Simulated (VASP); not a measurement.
# Hf2Zr3 in VASP: relaxation of the atoms with PBE+dDsC

Aim: the relaxation of the atoms of Hf2Zr3 with PBE+dDsC.

All numbers are computed with VASP 6.6.1; they aren't measurements. Logs are shortened: lines on timing, memory, paths and dates and some standing lists are left out, and cuts for length are marked.

### Step 1. The cell of the first run

The cell holds a slab with vacuum, 5 atoms: a = 3.219 Å, b = 3.219 Å, c = 25.200 Å, α = 90.00°, β = 90.00°, γ = 120.00°.

### Step 2. Relaxation of the atoms, PBE+dDsC (the (0 0 1) slab of HfZr, cut from the database cell, not relaxed)

INCAR

```
ALGO     = Normal         # electronic algorithm
DIPOL    = 0.5 0.5 0.500
EDIFF    = 1E-6           # SCF threshold, eV
EDIFFG   = -0.02          # ionic threshold
ENCUT    = 520            # plane-wave cutoff, eV
GGA      = PE             # functional
IBRION   = 2              # ionic algorithm
IDIPOL   = 3            
ISIF     = 2              # what is computed and relaxed
ISMEAR   = 0              # smearing method
IVDW     = 4              # dispersion correction
LASPH    = True           # aspherical terms in the spheres
LCHARG   = False          # write CHGCAR
LDIPOL   = True         
LREAL    = False          # projectors in reciprocal space
LWAVE    = False          # write WAVECAR
NELM     = 100            # most SCF steps
NSW      = 40             # ionic steps
PREC     = Accurate       # precision mode
SIGMA    = 0.05           # smearing width, eV
```

KPOINTS

```
k-points
0
Gamma
  10 10 1
```

POSCAR

```
Hf2Zr3
1.0
    3.2188335234      0.0000000000      0.0000000000
   -1.6094167617      2.7875916018      0.0000000000
    0.0000000000      0.0000000000     25.2001790372
Zr Hf
3 2
Selective dynamics
Direct
    0.0000000000      0.0000000000      0.2976169332  F F F
    0.0000000000      0.0000000000      0.5000000000  T T T
    0.0000000000      0.0000000000      0.7023830668  T T T
    0.3333333300      0.6666666600      0.3988084666  F F F
    0.3333333300      0.6666666600      0.6011915334  T T T
```

Potentials or basis: VASP PAW PBE potentials, release 64 (Zr_sv, Hf_pv).

Started as:

```console
$ cat potpaw_PBE.64/Zr_sv/POTCAR potpaw_PBE.64/Hf_pv/POTCAR > POTCAR
$ mpirun -np 1 vasp_std > vasp.out
```

OUTCAR:

```text
EDIFF = 1E-6
   EDIFFG = -0.02
   ENCUT = 520
   GGA = PE
   IBRION = 2
   ISIF = 2
   ISMEAR = 0
   IVDW = 4
   LASPH = True
   LREAL = False
   NELM = 100
   NSW = 40
   PREC = Accurate
  IVDW =   4

 ion  position               nearest neighbor table
   1  0.000  0.000  0.298-   4 3.16   4 3.16   4 3.16
   2  0.000  0.000  0.500-   4 3.16   5 3.16   4 3.16   5 3.16   4 3.16   5 3.16
   3  0.000  0.000  0.702-   5 3.16   5 3.16   5 3.16
   4  0.333  0.667  0.399-   2 3.16   1 3.16   2 3.16   2 3.16   1 3.16   1 3.16
   5  0.333  0.667  0.601-   2 3.16   3 3.16   2 3.16   2 3.16   3 3.16   3 3.16

  LATTYP: Found a hexagonal cell.
 ALAT       =     3.2188335234
 C/A-ratio  =     7.8289786825

  Lattice vectors:

 A1 = (   3.2188335234,   0.0000000000,   0.0000000000)
 A2 = (  -1.6094167617,   2.7875916018,   0.0000000000)
 A3 = (   0.0000000000,   0.0000000000,  25.2001790372)

Analysis of symmetry for initial positions (statically):
=====================================================================
 Subroutine PRICEL returns:
 Original cell was already a primitive cell.

 Routine SETGRP: Setting up the symmetry group for a
 hexagonal supercell.

 Subroutine GETGRP returns: Found 12 space group operations
 (whereof 12 operations were pure point group operations)
 out of a pool of 24 trial point group operations.

The static configuration has the point symmetry D_3h.

Analysis of symmetry for dynamics (positions and initial velocities):
=====================================================================
 Subroutine PRICEL returns:
 Original cell was already a primitive cell.

 Routine SETGRP: Setting up the symmetry group for a
 hexagonal supercell.

 Subroutine GETGRP returns: Found 12 space group operations
 (whereof 12 operations were pure point group operations)
 out of a pool of 24 trial point group operations.

The dynamic configuration has the point symmetry D_3h.

Analysis of constrained symmetry for selective dynamics:
=====================================================================
 Subroutine PRICEL returns:
 Original cell was already a primitive cell.

 Routine SETGRP: Setting up the symmetry group for a
 hexagonal supercell.

 Subroutine GETGRP returns: Found  6 space group operations
 (whereof  6 operations were pure point group operations)
 out of a pool of 24 trial point group operations.

The constrained configuration has the point symmetry C_3v.

 Subroutine INISYM returns: Found  6 space group operations
 (whereof  6 operations are pure point group operations),
 and found     1 'primitive' translations

----------------------------------------------------------------------------------------

                                     Primitive cell

  volume of cell :     226.1160

  direct lattice vectors                    reciprocal lattice vectors
     3.218833523  0.000000000  0.000000000     0.310671550  0.179366303  0.000000000
    -1.609416762  2.787591602  0.000000000     0.000000000  0.358732606  0.000000000
     0.000000000  0.000000000 25.200179037     0.000000000  0.000000000  0.039682258

  length of vectors
     3.218833523  3.218833523 25.200179037     0.358732606  0.358732606  0.039682258

  position of ions in fractional coordinates (direct lattice)
     0.000000000  0.000000000  0.297616933
     0.000000000  0.000000000  0.500000000
     0.000000000  0.000000000  0.702383067
     0.333333330  0.666666660  0.398808467
     0.333333330  0.666666660  0.601191533

  ion indices of the primitive-cell ions
   primitive index   ion index
                 1           1
                 2           2
                 3           3
                 4           4
                 5           5

----------------------------------------------------------------------------------------

 KPOINTS: k-points

Automatic generation of k-mesh.
 Grid dimensions read from file:
 generate k-points for:   10   10    1

 Generating k-lattice:

  Cartesian coordinates                     Fractional coordinates (reciprocal lattice)
     0.031067155  0.017936630  0.000000000     0.100000000 -0.000000000  0.000000000
     0.000000000  0.035873261  0.000000000     0.000000000  0.100000000  0.000000000
     0.000000000  0.000000000  0.039682258     0.000000000  0.000000000  1.000000000

  Length of vectors
     0.035873261  0.035873261  0.039682258

  Shift w.r.t. Gamma in fractional coordinates (k-lattice)
     0.000000000  0.000000000  0.000000000

 Subroutine IBZKPT returns following result:
 ===========================================

 Found     14 irreducible k-points:

 Following reciprocal coordinates:
            Coordinates               Weight
  0.000000  0.000000  0.000000      1.000000
  0.100000  0.000000  0.000000      6.000000
  0.200000  0.000000  0.000000      6.000000
  0.300000 -0.000000  0.000000      6.000000
  0.400000  0.000000  0.000000      6.000000
  0.500000  0.000000  0.000000      3.000000
  0.100000  0.100000  0.000000      6.000000
  0.200000  0.100000  0.000000     12.000000
  0.300000  0.100000  0.000000     12.000000
  0.400000  0.100000  0.000000     12.000000
  0.200000  0.200000  0.000000      6.000000
  0.300000  0.200000  0.000000     12.000000
  0.400000  0.200000  0.000000      6.000000
  0.300000  0.300000  0.000000      6.000000
   k-points           NKPTS =     14   k-points in BZ     NKDIM =     14   number of bands    NBANDS=     33
   number of dos      NEDOS =    301   number of ions     NIONS =      5
   total plane-waves  NPLWV = 110592
   dimension x,y,z NGX =    24 NGY =   24 NGZ =  192
   dimension x,y,z NGXF=    48 NGYF=   48 NGZF=  384
   ions per type =               3   2
   NGX,Y,Z   is equivalent  to a cutoff of  12.40, 12.40, 12.67 a.u.
   NGXF,Y,Z  is equivalent  to a cutoff of  24.79, 24.79, 25.33 a.u.
 SYSTEM =  unknown system
   PREC   = accura    normal or accurate (medium, high low for compatibility)
   ISTART =      0    job   : 0-new  1-cont  2-samecut
   ICHARG =      2    charge: 1-file 2-atom 10-const
   ISPIN  =      1    spin polarized calculation?
   LNONCOLLINEAR =      F non collinear calculations
   LSORBIT =      F    spin-orbit coupling
   LASPH  =      T    aspherical Exc in radial PAW
   ENCUT  =  520.0 eV  38.22 Ry    6.18 a.u.   5.98  5.98 46.86*2*pi/ulx,y,z
   NELM   =    100;   NELMIN=  2; NELMDL= -5     # of ELM steps
   EDIFF  = 0.1E-05   stopping-criterion for ELM
   LREAL  =      F    real-space projection
   EDIFFG = -.2E-01   stopping-criterion for IOM
   NSW    =     40    number of steps for IOM
   IBRION =      2    ionic relax: 0-MD 1-quasi-New 2-CG
   NFREE  =      1    steps in history (QN), initial steepest desc. (CG)
   ISIF   =      2    stress and relaxation
   ISYM   =      2    0-nonsym 1-usesym 2-fastsym
   POTIM  = 0.5000    time-step for ionic-motion
   TEBEG  =    0.0;   TEEND  =   0.0 temperature during run
   PSTRESS=    0.0 pullay stress
   NELECT =      56.0000    total number of electrons
   NUPDOWN=      -1.0000    fix difference up-down
   EMIN   =  10.00;   EMAX   =-10.00  energy-range for DOS
   EFERMI =   0.00;   METHOD = LEGACY
   ISMEAR =     0;   SIGMA  =   0.05  broadening in eV -4-tet -1-fermi 0-gaus
   EFERMI_NEDOS =   21; number of points for ismear=-14 and -15
   IALGO  =     38    algorithm
   IMIX   =      4    mixing-type and parameters
     AMIX     =   0.40;   BMIX     =  1.00
     AMIX_MAG =   1.60;   BMIX_MAG =  1.00
  volume/ion in A,a.u.               =      45.22       305.18
  Fermi-wavevector in a.u.,A,eV,Ry     =   1.028080  1.942790 14.380668  1.056949
  Thomas-Fermi vector in A             =   2.162058
   LORBIT       =      0    0 simple, 1 ext, 2 COOP (PROOUT), +10 PAW based schemes
   GGA     = PE    functional components
   LHFCALC =     F    Hartree Fock is set to
   AEXX    =    0.0000 exact exchange contribution
   IVDW    =     4    specifies the selected vdW correction
   LEPSILON=     F    determine dielectric tensor
   LRPA    =     F    only Hartree local field effects (RPA)
 conjugate gradient relaxation of ions
 non-spin polarized calculation
 Gauss-broadening in eV      SIGMA  =   0.05
  energy-cutoff  :      520.00
  volume of cell :      226.12
 maximum number of plane-waves:      6150
 NGX is ok and might be reduce to    24
   NGX = 11   NGY = 11   NGZ = 93

--------------------------------------- Ionic step        1  -------------------------------------------

 number of electron      56.0000003 magnetization

 Free energy of the ion-electron system (eV)
  ---------------------------------------------------
  ext. energy  EPLUGINS =         0.00000000
  ---------------------------------------------------
  free energy    TOTEN  =       -43.54356888 eV

  energy without entropy =      -43.53377994  energy(sigma->0) =      -43.53867441

------------------------ aborting loop because EDIFF is reached ----------------------------------------

  dDsC method for vdW energy calculation

  Number of pair interactions contributing to vdW energy:   33920
[... 120 lines left out ...]
  FREE ENERGIE OF THE ION-ELECTRON SYSTEM (eV)
  ---------------------------------------------------
  free  energy   TOTEN  =       -44.6764727767 eV

  energy  without entropy=      -44.6661436413  energy(sigma->0) =      -44.67130821

[... ionic steps 4 to 14 ...]

--------------------------------------- Ionic step       15  -------------------------------------------

 number of electron      56.0000005 magnetization

------------------------ aborting loop because EDIFF is reached ----------------------------------------

 vacuum level on the upper side and lower side of the slab       (xc-potential included)        -0.048         0.033

  dDsC method for vdW energy calculation

  Number of pair interactions contributing to vdW energy:   33920

  Edisp (eV):   -1.08146
[... 73 lines left out ...]
  FREE ENERGIE OF THE ION-ELECTRON SYSTEM (eV)
  ---------------------------------------------------
  free  energy   TOTEN  =       -44.6885133997 eV

  energy  without entropy=      -44.6779558217  energy(sigma->0) =      -44.68323461

 dipolmoment           0.000000      0.000000      0.003386 electrons x Angstroem

--------------------------------------- Ionic step       17  -------------------------------------------

 number of electron      56.0000004 magnetization

 dipolmoment           0.000000      0.000000     -0.004586 electrons x Angstroem

 Free energy of the ion-electron system (eV)
  ---------------------------------------------------
  ext. energy  EPLUGINS =         0.00000000
  ---------------------------------------------------
  free energy    TOTEN  =       -43.60748777 eV

  energy without entropy =      -43.59693145  energy(sigma->0) =      -43.60220961

 E-fermi :   1.7466     XC(G=0):  -6.4450

 val. band max:        1.7438869225   @ k =   0.3000   0.1000   0.0000
 cond. band min:       1.7478242527   @ k =   0.3000  -0.0000   0.0000
 fundamental gap:      0.0039373301
 Fermi energy:         1.7466411913

 k-point     1 :       0.0000    0.0000    0.0000
  band No.  band energies     occupation
      1     -47.2431      2.00000
      2     -47.1491      2.00000
      3     -46.8815      2.00000
      4     -28.9134      2.00000
      5     -28.8471      2.00000
      6     -28.5630      2.00000
[... 493 lines left out ...]
     32       2.0993      0.00000
     33       2.1953      0.00000

------------------------ aborting loop because EDIFF is reached ----------------------------------------

 vacuum level on the upper side and lower side of the slab       (xc-potential included)        -0.261        -0.184

  Hirshfeld-DOM and Hirshfeld charges and relative Volumes:
            ion         q(e)           q(e)           rel_vol
   -----------------------------------------------------------
      1     Zr          0.016          0.018          1.092
      2     Zr         -0.007         -0.008          1.096
      3     Zr          0.001          0.003          1.084
      4     Hf         -0.004         -0.005          1.101
      5     Hf         -0.006         -0.008          1.091

  dDsC method for vdW energy calculation

  Number of pair interactions contributing to vdW energy:   33935

  Edisp (eV):   -1.08093
[... 28 lines left out ...]
  FREE ENERGIE OF THE ION-ELECTRON SYSTEM (eV)
  ---------------------------------------------------
  free  energy   TOTEN  =       -44.6884137818 eV

  energy  without entropy=      -44.6778574619  energy(sigma->0) =      -44.68313562

 reached required accuracy - stopping structural energy minimisation

 vacuum level on the upper side and lower side of the slab         6.659         4.942
```

Run time: 20 min. Hardware: 1 thread of Intel Xeon 6975P-C (Granite Rapids), shared host; peak memory 0.4 GiB.

Results:

* Free energy: -44.6884 eV
* Energy gained by relaxing: 13.6 meV/atom
* Ionic steps: 17
* Band gap on the k mesh: none (metal or under the smearing width)
* Hirshfeld charges: Zr +0.02, -0.01, +0.00; Hf -0.00, -0.01 e
* Dispersion energy per atom: -0.216 eV

Step by step:
```tsv
step	energy change (eV)	largest force (eV/Å)	pressure (GPa)
1	0.0000	0.7179	-2.28
2	-0.0397	0.6991	-2.14
3	-0.0562	0.6673	-1.54
4	-0.0671	0.6832	-1.89
5	-0.0672	0.6722	-1.81
6	-0.0671	0.6709	-1.79
7	-0.0682	0.6750	-1.78
8	-0.0687	0.6868	-1.74
9	-0.0688	0.6866	-1.75
10	-0.0687	0.6866	-1.73
11	-0.0687	0.6842	-1.75
12	-0.0687	0.6857	-1.74
13	-0.0687	0.6835	-1.72
14	-0.0686	0.6776	-1.69
15	-0.0678	0.6986	-1.62
16	-0.0683	0.6777	-1.65
17	-0.0682	0.6796	-1.63
```

Final structure:
```
CELL_PARAMETERS angstrom
3.21883 0.00000 0.00000
-1.60942 2.78759 0.00000
0.00000 0.00000 25.20018
ATOMIC_POSITIONS crystal
Zr 0.00000 0.00000 0.29762
Zr 0.00000 0.00000 0.50017
Zr 0.00000 0.00000 0.69737
Hf 0.33333 0.66667 0.39881
Hf 0.33333 0.66667 0.60334
```

Levels at points of the mesh, in eV from the Fermi level:
```
           k point  band 25  band 26  band 27  band 28  band 29  band 30  band 31  band 32
(0.00, 0.00, 0.00)    -0.07     0.41     0.68     0.80     0.80     0.89     0.89     0.99
(0.50, 0.00, 0.00)    -1.28    -1.07    -0.89     0.25     0.55     0.87     1.16     1.41
```

Spin-orbit coupling is left out, which matters for the levels of Hf.
